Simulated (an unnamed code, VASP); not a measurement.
# TaC: VASP beside the unnamed code, part 2 of 2

Aim: how closely do two programs agree when they are given the same cell, functional and k mesh? The cell is taken from a series of runs on this material, whose earlier steps may have relaxed, scaled, displaced or heated it; both programs get it as it stands.

VASP 6.6.1 and the unnamed code.

So far: Set-up; VASP: zone-centre phonons, LDA, pair 1.

**3. The unnamed code: zone-centre phonons, LDA, pair 1**

Level of this step: the unnamed code beside VASP: Kohn-Sham DFT, plane waves, LDA (unnamed code).

The unnamed code runs on its PAW soft_1 files.

The same cell, functional (in two slightly different forms), mesh and smearing now go to the unnamed code, which takes its cutoff from its data sets.

Contents of input.yaml:

```yaml
crystal:
  lattice:
    - [0.0, 2.2045016706, 2.2289532253]
    - [2.2045016706, 0.0, 2.2289532253]
    - [2.2045016706, 2.2045016706, 0.0]
  atoms:
    - { symbol: C, position: [0.5, 0.5, 0.5] }
    - { symbol: Ta, position: [0.0, 0.0, 0.0] }
kpoints:
  mp_grid: { grid: [16, 16, 16] }
hamiltonian:
  xc: lda
  pseudopotentials: { kind: paw, paw: { folder: soft_1 }, xc_functional: pbe }
scf:
  occupations: { method: methfessel_paxton, width: 0.2 }
output:
  eigenvalues: true
phonons:
  method: dfpt
```

On the command line:

```
$ dft run input.yaml --threads 4 --pin off --max-ram 10240MiB --backend cpu --events-out ev --progress --plain --runs-dir out
```

Numbers of over 12 decimals in the logs are rounded to 6 here.

What it wrote:

```text
zone centre: on kpoints.mp_grid the ground state, and the responses unless they are solved on pairs of k-points, stand on 621 of the mesh's 4096 k-points, reduced under 8 symmetry operations, with k and −k counted as one. Each operation leaves every solved displacement unchanged or reverses it
Engine: dft, aarch64-unknown-linux-gnu
Pseudopotentials: kind: paw
Pseudopotential: C, paw, valence charge 4, recommended cutoff 420 eV (normal), soft_1/C.paw
Pseudopotential: Ta, paw, valence charge 13, recommended cutoff 420 eV (normal), soft_1/Ta.paw
Functional definition: SPW92
  exchange = slater_x
  correlation = pw_c
Crystal: 2 atoms, lattice volume = 21.665 Å³
Basis set: ecut = 420 eV, 411 PW (Γ), exchange–correlation on 48×48×48 points (8 copies of the dense FFT grid, shifted against one another)
Bands: 13, of which v1, the nominal top of the filled ones, is band 9 counted from 1 (8 counted from 0)
Symmetry: 16 space group operations
k-points: 621 of 4096 (irreducible under 8 space group operations)
Non-local potential: C, projectors of the file, l = 0: 2, l = 1: 2, l = 2: 1
Non-local potential: Ta, projectors of the file, l = 0: 3, l = 1: 2, l = 2: 2, l = 3: 1
PAW form: soft (Blöchl's): semilocal exchange-correlation on the pseudo side does not see the compensation charge
PAW frozen core: C, regenerated for the run's functional, and the local potential with it (the file was generated under x = pbe(κ = 0.804, μ = 0.219515), c = pbe(β = 0.066725))
PAW frozen core: Ta, regenerated for the run's functional, and the local potential with it (the file was generated under x = pbe(κ = 0.804, μ = 0.219515), c = pbe(β = 0.066725))
PAW one-centre angular grid: C, 110 points (default); XC on 64 Gauss nodes
PAW one-centre angular grid: Ta, 590 points (default); XC on 64 Gauss nodes
Initial density: superposition of atomic densities (chi_scale 0.1, normalization cell, long waves kept (reshape's long-wave potential 0.00 eV rms))
Initial wavefunctions: pseudopotential atomic-orbital guess
Functional: x = slater, c = lda
SCF iter   1: F=—  HF=-9928.635520 eV  |F-HF|=—  |Δ(HF+E_count)|=         —  Δρ=1.08e-1  dr2=3.52e0  ethr=3.10e-3  ⟨swp⟩=5.0  Hψ=87529  notcnv=0
automatic band count: the SCF goes on with 17 bands, as 13 were too few: they end inside the smearing window of the response
preconditioner: auto → none  [metal: Δε(μ)=0.015 eV  Ē_g=15.403 eV  σ=0.200 eV  W_gap=0.06  n_scr=8 (ndim 8)  ℏωp=23.9 eV  f_vac=0.000  D(μ)=0.64/eV (n_scr^D=0)  sad-step TF]
SCF iter   2: F=—  HF=-9928.239628 eV  |F-HF|=—  |Δ(HF+E_count)|=   3.96e-1  S|Δr|=    0.00e0  Δρ=8.02e-2  dr2=1.96e0  ethr=3.10e-3  ⟨swp⟩=1.7  Hψ=16198  notcnv=0  defer=497
SCF iter   3: F=—  HF=-9927.752504 eV  |F-HF|=—  |Δ(HF+E_count)|=   4.87e-1  S|Δr|=    0.00e0  Δρ=1.80e-2  dr2=9.35e-2  ethr=3.10e-3  ⟨swp⟩=2.1  Hψ=14788  notcnv=0  defer=497
SCF iter   4: F=—  HF=-9927.728304 eV  |F-HF|=—  |Δ(HF+E_count)|=   2.42e-2  S|Δr|=    0.00e0  Δρ=8.49e-4  dr2=7.91e-5  ethr=5.50e-4  ⟨swp⟩=1.1  Hψ=15283  notcnv=0  defer=1586
SCF iter   5: F=—  HF=-9927.728358 eV  |F-HF|=—  |Δ(HF+E_count)|=   5.34e-5  S|Δr|=    0.00e0  Δρ=1.01e-4  dr2=8.66e-7  ethr=4.65e-7  ⟨swp⟩=2.1  Hψ=11928  notcnv=0  defer=1600
SCF iter   6: F=—  HF=-9927.728357 eV  |F-HF|=—  |Δ(HF+E_count)|=   3.62e-7  S|Δr|=    0.00e0  Δρ=1.38e-5  dr2=3.28e-8  ethr=5.10e-9  ⟨swp⟩=2.2  Hψ=12821  notcnv=0  defer=1657
SCF iter   7: F=—  HF=-9927.728357 eV  |F-HF|=—  |Δ(HF+E_count)|=   4.79e-9  S|Δr|=    0.00e0  Δρ=1.94e-6  dr2=5.78e-10  ethr=1.93e-10  ⟨swp⟩=2.0  Hψ=11490  notcnv=0  defer=1657
SCF iter   8: F=-9927.728357 eV  HF=-9927.728357 eV  |F-HF|=0.00e0  |Δ(HF+E_count)|=  4.55e-11  S|Δr|=    0.00e0  Δρ=1.75e-7  dr2=4.01e-12  ethr=1.00e-12  ⟨swp⟩=9.3  Hψ=55915  notcnv=0
SCF 1 converged in 8 iterations: F = -9927.728357 eV  dr2 = 4.01e-12
  greatest PAW one-centre occupation: 0.999 electrons in one spin orbital (limit 2), on the Ta atom at site 1 (counted from 0), in its partial waves of l = 0
DFPT response loops at Γ: preconditioner auto → Kerker (q_TF=auto, 2.620 Å⁻¹) (partly filled bands, converged f_vac=0.000); β = 1.00, the filter's whole step (`scf.mixing.beta` (0.50) is not read by the response loops under this deck's `scf.mixing.preconditioner`; to damp them name `kerker` or `kerker_dos`, under which they read `scf.mixing.beta`, and type it under 1.00, their step now; both keys bind the ground state too); Broyden in place of MSR1
SCF converged after 8 iterations
Stability not checked: this state was not tested for a lower state beside it, because cold or Methfessel-Paxton smearing, or corrected tetrahedra, fill the levels in a way that the test cannot read (fill_not_monotonic; see scf.lower_state_search)
Free energy (F): -9927.728357 eV
Harris-Foulkes:  -9927.728357 eV  (|F-HF|=0.00e0)
Internal energy: -9927.730952 eV  (E = F + TS)
E sigma→0 (E₀):  -9927.729006 eV
Entropy (-TS):   0.002595 eV (1.297 meV/atom)
Fermi energy:    19.962127 eV
--- Per-component energies (eV) ---
  E_band       = -63.876102
  E_kinetic    = 482.118382
  E_local      = -540.098094  (includes V_loc(G=0)·N_el)
  E_nonlocal   = 18.733104
  E_hartree    = 192.839994
  E_xc         = -367.026177
  E_vxc        = -294.171142  (∫ρ·V_xc dr)
  E_paw        = -8150.259676  (= ΣΔE_a)
  E_vpaw       = -116.138434  (= ΣTr[D̂ρ^β])
  E_aug_tail   = 0.000121  (compensation charges beyond the density's cutoff)
  E_ewald      = -1564.360436
  E_core_change = 0.321830  (= ΣΔE_core)
  E_smearing   = 0.002595  (= −TS)
  E_closure    = -0.000000  (closes the sum)
  Σ components = -9927.728357   (vs F -9927.728357, Δ=0.00e0)
--- Band table (eV; the first three rows and the last of 621) ---
  k-point 0: bands = [... 5 lower, 18.5102, 18.6416, 18.6416, 19.4762, 19.5403, 19.5403, 20.5726, 20.7312, ... 4 higher]
  k-point 1: bands = [... 5 lower, 18.0058, 18.3136, 18.4045, 19.1023, 19.1455, 19.8793, 21.4364, 21.5861, ... 4 higher]
  k-point 2: bands = [... 5 lower, 16.9857, 17.4505, 17.5251, 19.2615, 19.3047, 20.3064, 22.8006, 22.9646, ... 4 higher]
  k-point 620: bands = [... 5 lower, 15.3399, 15.3733, 18.3244, 18.3244, 22.6662, 24.1753, 24.1753, 26.9658, ... 4 higher]
--- Phonons (Γ-DFPT): 4 representative perturbations + reference, on 621 of 4096 k-points (Σ response iterations 12) ---
  k mesh reduced under 8 symmetry operations, with k and −k counted as one. Each operation leaves every solved displacement unchanged or reverses it
  ASR residual: 1.287e-4 → 0.000e0 eV/Å²; symmetrization residual: 8.804e-7 eV/Å²
  ASR residual per site (eV/Å²): 1.29e-4 6.42e-5
  Γ frequencies (cm⁻¹): 0.00 0.00 0.00 536.08 579.62 579.62
  non-analytic LO–TO correction: not included (Born effective charges unavailable; polar crystals: no LO–TO splitting at Γ)
```

Wall time 20 s (4 threads of Arm Neoverse V1, shared host); peak memory 0.84 GiB.

**4. Comparison**

Known differences besides the potentials themselves: the data sets hold 17 valence electrons in the unnamed code (on its PAW soft_1 files) and 15 in VASP; the cutoff is 420 eV in the unnamed code and 600 eV in VASP; VASP's log shows a relativistic correction to its local exchange, the unnamed code's none. Total energies have different zeros and are not compared.

Both answers:

```csv
quantity,unnamed code,VASP,difference
optical mode 1 (cm⁻¹),536.1,537.3,-0.23 %
optical mode 2 to 3 (cm⁻¹),579.6,580.8,-0.20 %
```

Modes are paired by rising frequency, not by their patterns, so a pair may set unlike modes beside each other; they are those without the splitting of longitudinal modes.

**5. VASP: zone-centre phonons, LDA, pair 2**

Second derivatives magnify differences that forces hide, and they need a tight electronic threshold. The cell compared in this pair holds 21.83 Å³, against 21.66 Å³ for the pair before.

Contents of INCAR:

```
SYSTEM = TaC
PREC = Accurate
ENCUT = 600
EDIFF = 1E-08
NELM = 120
ISMEAR = 1
SIGMA = 0.2
LREAL = .FALSE.
ALGO = Normal
GGA = PW92
NBANDS = 13
LASPH = .TRUE.
LORBIT = 11
LWAVE = .FALSE.
LCHARG = .FALSE.
ISIF = 2
IBRION = 8
GGA_COMPAT = .FALSE.
KPAR = 2
```

Contents of POSCAR:

```
TaC
1.0
    0.0000000000      2.2020198046      2.2510220691
    2.2020198046      0.0000000000      2.2510220691
    2.2020198046      2.2020198046      0.0000000000
C Ta
1 1
Direct
    0.5000000000      0.5000000000      0.5000000000
    0.0000000000      0.0000000000      0.0000000000
```

Contents of KPOINTS:

```
Automatic mesh
0
Gamma
16 16 16
0 0 0
```

Potentials, in the order of the species: C and Ta_pv (LDA family, release 64).

On the command line:

```
$ mpirun -np 2 vasp_std
```

What it wrote:

```text
[banner, memory and clock lines left out]
running    2 mpi-ranks, on    1 nodes
[...]
[... a notice as in an earlier step ...]

 LDA part: xc-table for (Slater(with rela. corr.)+PW92), standard interpolation
 POSCAR, INCAR and KPOINTS ok, starting setup
[...]
entering main loop
       N       E                     dE             d eps       ncg     rms          rms(c)
DAV:   1     0.866980394940E+02    0.86698E+02   -0.87340E+03  9074   0.126E+03
DAV:   2    -0.247003832414E+02   -0.11140E+03   -0.10667E+03 10919   0.317E+02
DAV:   3    -0.277557878215E+02   -0.30554E+01   -0.30242E+01 11160   0.466E+01
DAV:   4    -0.277794910011E+02   -0.23703E-01   -0.23678E-01  9964   0.443E+00
[...]
DAV:  13    -0.242780615775E+02    0.99101E-07   -0.77243E-08 11453   0.223E-03    0.306E-03
DAV:  14    -0.242780615367E+02    0.40774E-07   -0.97847E-08 10639   0.218E-03    0.316E-04
DAV:  15    -0.242780615375E+02   -0.77739E-09   -0.32164E-09  5410   0.473E-04
   1 F= -.24278062E+02 E0= -.24278552E+02  d E =0.147226E-02
[...]
RMM:  12    -0.166455047429E+00   -0.67955E-08   -0.10605E-07 33259   0.115E-04    0.253E-06
RMM:  13    -0.166455037339E+00    0.10090E-07   -0.60092E-08 31822   0.678E-05    0.432E-06
RMM:  14    -0.166455045054E+00   -0.77144E-08   -0.33787E-08 21162   0.419E-05    0.446E-06
 first order change of Fermi-energy   0.17552E-04
 force on displaced ion       2 direction 1 : -14.170   0.000   0.000
 Linear response progress:
  Degree of freedom:   4/  4
       N       E                     dE             d eps       ncg     rms          rms(c)
RMM:   1    -0.142219235503E+00   -0.14222E+00    0.10685E+01  9471   0.258E+01
RMM:   2    -0.170942187042E+00   -0.28723E-01   -0.29514E-02 14382   0.161E+00    0.109E-01
RMM:   3    -0.170033643354E+00    0.90854E-03   -0.12833E-03 16527   0.245E-01    0.533E-02
RMM:   4    -0.169374916445E+00    0.65873E-03   -0.20288E-04 17646   0.101E-01    0.200E-02
[...]
RMM:  13    -0.169160695739E+00   -0.15478E-07   -0.86745E-08 18325   0.524E-05    0.759E-07
RMM:  14    -0.169160721622E+00   -0.25883E-07   -0.38734E-08 16527   0.340E-05    0.454E-07
RMM:  15    -0.169160711999E+00    0.96225E-08   -0.32641E-08 12270   0.211E-05    0.648E-07
 first order change of Fermi-energy   0.12925E-03
 force on displaced ion       2 direction 3 :   0.000   0.000 -10.325
 Linear response finished
```

Hardware: 2 MPI ranks of Intel Xeon Platinum 8375C at 2.90GHz (Ice Lake), shared host.

OUTCAR, selected parts (step 5):

```text
  Total        0.1769747      0.1769747     -1.8806791      0.0000000     -0.0000000     -0.0000000
  in kB       12.9888167     12.9888167   -138.0298726      0.0000000     -0.0000000     -0.0000000
  external PRESSURE =     -37.3507464 kB  Pullay stress =       0.0000000 kB

 POSITION                                       TOTAL-FORCE (eV/Angst)
 -----------------------------------------------------------------------------------
      2.20202      2.20202      2.25102         0.000000      0.000000      0.000000
      0.00000      0.00000      0.00000        -0.000000     -0.000000     -0.000000
 -----------------------------------------------------------------------------------
    total drift:                                0.000000      0.000000      0.000000

[... 1 part as in an earlier step ...]

[... 1 further part left out ...]
```

**6. The unnamed code: zone-centre phonons, LDA, pair 2**

The same cell, functional (in two slightly different forms), mesh and smearing now go to the unnamed code, which takes its cutoff from its data sets.

The cell is taken from a series of runs on this material, whose earlier steps may have relaxed, scaled, displaced or heated it; both programs get it as it stands.

input.yaml, the sections that differ from step 3:

```yaml
crystal:
  lattice:
    - [0.0, 2.2020198046, 2.2510220691]
    - [2.2020198046, 0.0, 2.2510220691]
    - [2.2020198046, 2.2020198046, 0.0]
  atoms:
    - { symbol: C, position: [0.5, 0.5, 0.5] }
    - { symbol: Ta, position: [0.0, 0.0, 0.0] }
# kpoints, hamiltonian, scf, output, phonons: as in step 3
```

On the command line:

```
$ dft run input.yaml --threads 4 --pin off --max-ram 10240MiB --backend cpu --events-out ev --progress --plain --runs-dir out
```

What it wrote:

```text
[...]
Crystal: 2 atoms, lattice volume = 21.830 Å³
Basis set: ecut = 420 eV, 411 PW (Γ), exchange–correlation on 48×48×48 points (8 copies of the dense FFT grid, shifted against one another)
Bands: 13, of which v1, the nominal top of the filled ones, is band 9 counted from 1 (8 counted from 0)
Symmetry: 16 space group operations
k-points: 621 of 4096 (irreducible under 8 space group operations)
[...]
k-point 2: bands = [... 5 lower, 16.8371, 17.2661, 17.4131, 19.0855, 19.1707, 20.1398, 22.5161, 22.8509, ... 4 higher]
  k-point 620: bands = [... 5 lower, 15.1252, 15.2304, 18.2081, 18.2081, 22.4656, 23.9551, 23.9551, 26.6109, ... 4 higher]
[...]
ASR residual: 1.298e-4 → 0.000e0 eV/Å²; symmetrization residual: 8.560e-7 eV/Å²
  ASR residual per site (eV/Å²): 1.30e-4 8.09e-5
  Γ frequencies (cm⁻¹): 0.00 0.00 0.00 498.42 583.85 583.85
[...]
[key lines of the parts left out:]
SCF converged after 8 iterations
Free energy (F): -9927.712870 eV
Fermi energy:    19.808605 eV
```

Elapsed: 20 s, on 4 threads of Arm Neoverse V1, shared host; peak memory 0.85 GiB.

**7. Comparison**

What differs besides the data sets and the points named for the pairs above, as far as they apply: the data sets hold 17 valence electrons in the unnamed code (on its PAW soft_1 files) and 15 in VASP. Total energies have different zeros and are not compared.

The two programs side by side:

| quantity | unnamed code | VASP | difference |
| --- | --- | --- | --- |
| optical mode 1 (cm⁻¹) | 498.4 | 499.4 | -0.19 % |
| optical mode 2 to 3 (cm⁻¹) | 583.9 | 585.0 | -0.20 % |

Modes are paired by rising frequency, not by their patterns, so a pair may set unlike modes beside each other; they are those without the splitting of longitudinal modes.

**8. Outcome**

```json
{
 "r.m.s. difference of the optical zone-centre modes, each program's sorted by frequency (zone-centre phonons, LDA, pair 1)": "1.2 cm⁻¹",
 "r.m.s. difference of the optical zone-centre modes, each program's sorted by frequency (zone-centre phonons, LDA, pair 2)": "1.1 cm⁻¹"
}
```

**Reading.** The r.m.s. difference of the optical zone-centre modes, each program's sorted by frequency is 1.2 cm⁻¹ (zone-centre phonons, LDA, pair 1). The data sets hold unlike numbers of valence electrons (17 in the unnamed code and 15 in VASP), so part of the differences may come from the potentials. Such differences can come from data sets, numerical settings and the points named under the comparisons, not from the functional's error against experiment.

[Lines on the potential files, build, host, timing and source positions are cut from VASP's logs without a mark.]

[Logs are printed without paths, hosts, clocks, repeated set-up lines and the standing remarks that a program may print on its own settings, such as how far it seeks lower states.]

[Hosts, paths, dates, database ids (printed as entryN), source tags and the programs' standing remarks are cut or masked in the printed files.]

[VASP runs that did not converge can be left out without a line of their own.]
